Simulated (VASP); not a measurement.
# Sb3Au (Im-3m) in VASP: further runs

The runs below take Sb3Au through single point, with r2SCAN.

Everything below comes from runs of VASP 6.6.1. Logs are shortened: lines on timing, memory, paths and dates and some standing lists are left out, and cuts for length are marked.

### Step 1. The cell of the first run

Symmetry: Im-3m, No. 229, cubic system. Conventional cell: a = 5.797 Å, b = 5.797 Å, c = 5.797 Å, α = 90.00°, β = 90.00°, γ = 90.00°. Within 3.8 Å of Sb (site symmetry 4/mmm) lie 4 Sb at 2.90 Å and 2 Au at 2.90 Å. Within 3.8 Å of Au (site symmetry m-3m) lie 6 Sb at 2.90 Å.

### Step 2. Single point, r2SCAN (24.35 Å³/atom)

File POSCAR:

```
Sb3Au
1.0
   -2.8986474483      2.8986474483      2.8986474483
    2.8986474483     -2.8986474483      2.8986474483
    2.8986474483      2.8986474483     -2.8986474483
Sb Au
3 1
Direct
    0.0000000000      0.5000000000      0.5000000000
    0.5000000000      0.0000000000      0.5000000000
    0.5000000000      0.5000000000      0.0000000000
    0.0000000000      0.0000000000      0.0000000000
```

File INCAR.step1:

```
PREC = Accurate
ENCUT = 520
ISMEAR = 0
SIGMA = 0.1
LREAL = F
LASPH = T
NELM = 80
NBANDS = 21
GGA = PE
ALGO = Normal
EDIFF = 1E-4
LWAVE = T
LCHARG = F
```

File INCAR.step2:

```
PREC = Accurate
ENCUT = 520
EDIFF = 1E-7
ISMEAR = 0
SIGMA = 0.1
LREAL = F
LASPH = T
NELM = 80
ALGO = Normal
ISIF = 2
LWAVE = F
LCHARG = F
METAGGA = R2SCAN
LMIXTAU = T
NBANDS = 21
ISTART = 1
```

File KPOINTS:

```
Automatic mesh
0
Gamma
  10 10 10
```

Potentials or basis: VASP PAW PBE potentials, release 64 (Sb, Au).

Run with:

```
> cat potpaw_PBE.64/Sb/POTCAR potpaw_PBE.64/Au/POTCAR > POTCAR
> cp INCAR.step1 INCAR
> mpirun -np 1 vasp_std > vasp.out
> cp INCAR.step2 INCAR
> mpirun -np 1 vasp_std > vasp.out
```

OUTCAR:

```text
PREC = Accurate
   ENCUT = 520
   EDIFF = 1E-7
   ISMEAR = 0
   LREAL = F
   LASPH = T
   NELM = 80
   ISIF = 2
   METAGGA = R2SCAN
   ISTART = 1

 ion  position               nearest neighbor table
   1  0.000  0.500  0.500-   2 2.90   3 2.90   4 2.90   4 2.90   3 2.90   2 2.90
   2  0.500  0.000  0.500-   1 2.90   3 2.90   4 2.90   3 2.90   4 2.90   1 2.90
   3  0.500  0.500  0.000-   1 2.90   2 2.90   4 2.90   2 2.90   1 2.90   4 2.90
   4  0.000  0.000  0.000-   1 2.90   2 2.90   3 2.90   1 2.90   2 2.90   3 2.90

  LATTYP: Found a body centered cubic cell.
 ALAT       =     5.7972948966

  Lattice vectors:

 A1 = (  -2.8986474483,   2.8986474483,   2.8986474483)
 A2 = (   2.8986474483,  -2.8986474483,   2.8986474483)
 A3 = (   2.8986474483,   2.8986474483,  -2.8986474483)

Analysis of symmetry for initial positions (statically):
=====================================================================
 Subroutine PRICEL returns:
 Original cell was already a primitive cell.

 Routine SETGRP: Setting up the symmetry group for a
 body centered cubic supercell.

 Subroutine GETGRP returns: Found 48 space group operations
 (whereof 48 operations were pure point group operations)
 out of a pool of 48 trial point group operations.

The static configuration has the point symmetry O_h .

Analysis of symmetry for dynamics (positions and initial velocities):
=====================================================================
 Subroutine PRICEL returns:
 Original cell was already a primitive cell.

 Routine SETGRP: Setting up the symmetry group for a
 body centered cubic supercell.

 Subroutine GETGRP returns: Found 48 space group operations
 (whereof 48 operations were pure point group operations)
 out of a pool of 48 trial point group operations.

The dynamic configuration has the point symmetry O_h .

 Subroutine INISYM returns: Found 48 space group operations
 (whereof 48 operations are pure point group operations),
 and found     1 'primitive' translations

----------------------------------------------------------------------------------------

                                     Primitive cell

  volume of cell :      97.4196
[... 88 lines left out ...]
   LNONCOLLINEAR =      F non collinear calculations
   LSORBIT =      F    spin-orbit coupling
   LASPH  =      T    aspherical Exc in radial PAW
   ENCUT  =  520.0 eV  38.22 Ry    6.18 a.u.   9.33  9.33  9.33*2*pi/ulx,y,z
   NELM   =     80;   NELMIN=  2; NELMDL=  0     # of ELM steps
   EDIFF  = 0.1E-06   stopping-criterion for ELM
   LREAL  =      F    real-space projection
   EDIFFG = 0.1E-05   stopping-criterion for IOM
   NSW    =      0    number of steps for IOM
   IBRION =     -1    ionic relax: 0-MD 1-quasi-New 2-CG
   NFREE  =      0    steps in history (QN), initial steepest desc. (CG)
   ISIF   =      2    stress and relaxation
   ISYM   =      2    0-nonsym 1-usesym 2-fastsym
   POTIM  = 0.5000    time-step for ionic-motion
   TEBEG  =    0.0;   TEEND  =   0.0 temperature during run
   PSTRESS=    0.0 pullay stress
   NELECT =      26.0000    total number of electrons
   NUPDOWN=      -1.0000    fix difference up-down
   EMIN   =  10.00;   EMAX   =-10.00  energy-range for DOS
   EFERMI =   0.00;   METHOD = LEGACY
   ISMEAR =     0;   SIGMA  =   0.10  broadening in eV -4-tet -1-fermi 0-gaus
   EFERMI_NEDOS =   21; number of points for ismear=-14 and -15
   IALGO  =     38    algorithm
   IMIX   =      4    mixing-type and parameters
     AMIX     =   0.40;   BMIX     =  1.00
     AMIX_MAG =   1.60;   BMIX_MAG =  1.00
  volume/ion in A,a.u.               =      24.35       164.35
  Fermi-wavevector in a.u.,A,eV,Ry     =   1.054024  1.991817 15.115622  1.110967
  Thomas-Fermi vector in A             =   2.189168
   LORBIT       =      0    0 simple, 1 ext, 2 COOP (PROOUT), +10 PAW based schemes
   METAGGA = R2SCAN    functional components
   LHFCALC =     F    Hartree Fock is set to
   AEXX    =    0.0000 exact exchange contribution
   IVDW    =     0    specifies the selected vdW correction
   LEPSILON=     F    determine dielectric tensor
   LRPA    =     F    only Hartree local field effects (RPA)
 non-spin polarized calculation
 Gauss-broadening in eV      SIGMA  =   0.10
  energy-cutoff  :      520.00
  volume of cell :       97.42
 maximum number of plane-waves:      2659
 NGX is ok and might be reduce to    40
   NGX = 19   NGY = 19   NGZ = 19

 number of electron      26.0000000 magnetization

 Free energy of the ion-electron system (eV)
  ---------------------------------------------------
  ext. energy  EPLUGINS =         0.00000000
  ---------------------------------------------------
  free energy    TOTEN  =      -127.36515674 eV

  energy without entropy =     -127.35287822  energy(sigma->0) =     -127.35901748

 E-fermi :   8.5152     XC(G=0): -11.1441

 val. band max:        8.4953800701   @ k =   0.5000   0.0000   0.0000
 cond. band min:       8.5169080486   @ k =   0.2000   0.1000   0.0000
 fundamental gap:      0.0215279785
 Fermi energy:         8.5151710404

 k-point     1 :       0.0000    0.0000    0.0000
  band No.  band energies     occupation
      1      -5.0193      2.00000
      2       0.7114      2.00000
      3       0.7114      2.00000
      4       3.7785      2.00000
      5       3.7785      2.00000
      6       3.7785      2.00000
[... 565 lines left out ...]
     20      15.5792      0.00000
     21      15.6171      0.00000

 [... further k-points ...]

------------------------ aborting loop because EDIFF is reached ----------------------------------------

  FORCE on cell =-STRESS in cart. coord.  units (eV):
  Direction    XX          YY          ZZ          XY          YZ          ZX
  --------------------------------------------------------------------------------------
  -------------------------------------------------------------------------------------
  Total        3.2816578      3.2816578      3.2816578     -0.0000000      0.0000000      0.0000000
  in kB       53.9706558     53.9706558     53.9706558     -0.0000000      0.0000000      0.0000000
  external PRESSURE =      53.9706558 kB  Pullay stress =       0.0000000 kB

 VOLUME and BASIS-vectors are now :
 -----------------------------------------------------------------------------
  energy-cutoff  :      520.00
  volume of cell :       97.42
      direct lattice vectors                 reciprocal lattice vectors
    -2.898647448  2.898647448  2.898647448     0.000000000  0.172494244  0.172494244
     2.898647448 -2.898647448  2.898647448     0.172494244  0.000000000  0.172494244
     2.898647448  2.898647448 -2.898647448     0.172494244  0.172494244  0.000000000

 POSITION                                       TOTAL-FORCE (eV/Angst)
 -----------------------------------------------------------------------------------
      2.89865      0.00000      0.00000        -0.000000     -0.000000     -0.000000
      0.00000      2.89865      0.00000        -0.000000      0.000000      0.000000
      0.00000      0.00000      2.89865         0.000000      0.000000     -0.000000
      0.00000      0.00000      0.00000         0.000000     -0.000000      0.000000
 -----------------------------------------------------------------------------------
    total drift:                               -0.000000      0.000000      0.000000

  FREE ENERGIE OF THE ION-ELECTRON SYSTEM (eV)
  ---------------------------------------------------
  free  energy   TOTEN  =      -127.3651567396 eV

  energy  without entropy=     -127.3528782186  energy(sigma->0) =     -127.35901748
```

Wall time 5.6 min (1 thread of Intel Xeon 8259CL, shared host); peak memory 0.31 GiB.

Results:

```yaml
Free_energy: -127.3652 eV
Pressure: 5.4 GPa
Band_gap_on_the_k_mesh: zero (bands 13 and 14 overlap by 3.58 eV)
```

Caveat: the cell stands under pressure; the PAW data sets were made with another functional, which shifts forces and pressure a little; spin-orbit coupling is left out, which moves the levels of the heavy elements.

### Step 3. Single point, r2SCAN (25.13 Å³/atom)

This run uses another cell than the first one, of 25.13 Å³/atom.

File POSCAR:

```
Sb3Au
1.0
   -2.9291617691      2.9291617691      2.9291617691
    2.9291617691     -2.9291617691      2.9291617691
    2.9291617691      2.9291617691     -2.9291617691
Sb Au
3 1
Direct
    0.0000000000      0.5000000000      0.5000000000
    0.5000000000      0.0000000000      0.5000000000
    0.5000000000      0.5000000000      0.0000000000
    0.0000000000      0.0000000000      0.0000000000
```

File INCAR.step1:

```
ALGO = Normal ; EDIFF = 1E-4
ENCUT = 520 ; GGA = PE
ISMEAR = 0 ; LASPH = T
LCHARG = F ; LREAL = F
LWAVE = T ; NBANDS = 21
NELM = 60 ; PREC = Accurate
SIGMA = 0.1
```

File INCAR.step2:

```
ALGO = Normal ; EDIFF = 1E-6
ENCUT = 520 ; ISIF = 2
ISMEAR = 0 ; ISTART = 1
LASPH = T ; LCHARG = F
LMIXTAU = T ; LREAL = F
LWAVE = F ; METAGGA = R2SCAN
NBANDS = 21 ; NELM = 60
PREC = Accurate ; SIGMA = 0.1
```

File KPOINTS:

```
k-points
0
Gamma
  10 10 10
```

Potentials or basis: VASP PAW PBE potentials, release 64 (Sb, Au).

Run with:

```
> cat potpaw_PBE.64/Sb/POTCAR potpaw_PBE.64/Au/POTCAR > POTCAR
> cp INCAR.step1 INCAR
> mpirun -np 1 vasp_std > vasp.out
> cp INCAR.step2 INCAR
> mpirun -np 1 vasp_std > vasp.out
```

Wall time 4.9 min (1 thread of Intel Xeon 8259CL, shared host); peak memory 0.32 GiB.

Results (log left out):

| Quantity | Value |
| --- | --- |
| Free energy | -127.4407 eV |
| Pressure | 2.4 GPa |
| Band gap on the k mesh | zero (bands 13 and 14 overlap by 3.44 eV) |

Levels at points of the mesh, in eV from the Fermi level:
```
           k point  band 11  band 12  band 13  band 14  band 15  band 16
(0.00, 0.00, 0.00)    -3.55    -1.82    -1.82    -1.82    -1.03     3.99
(0.50, 0.00, 0.00)    -2.56    -0.65    -0.03     0.11     1.43     2.99
(0.50, 0.50, 0.50)    -3.96    -0.24    -0.24    -0.24     0.90     6.80
```

Caveat: the PAW data sets were made with another functional, which shifts forces and pressure a little; spin-orbit coupling is left out, which moves the levels of the heavy elements.

(Continued in part 2 of 3.)

The gap in the log of VASP goes by the Fermi energy; the results here count the filled bands.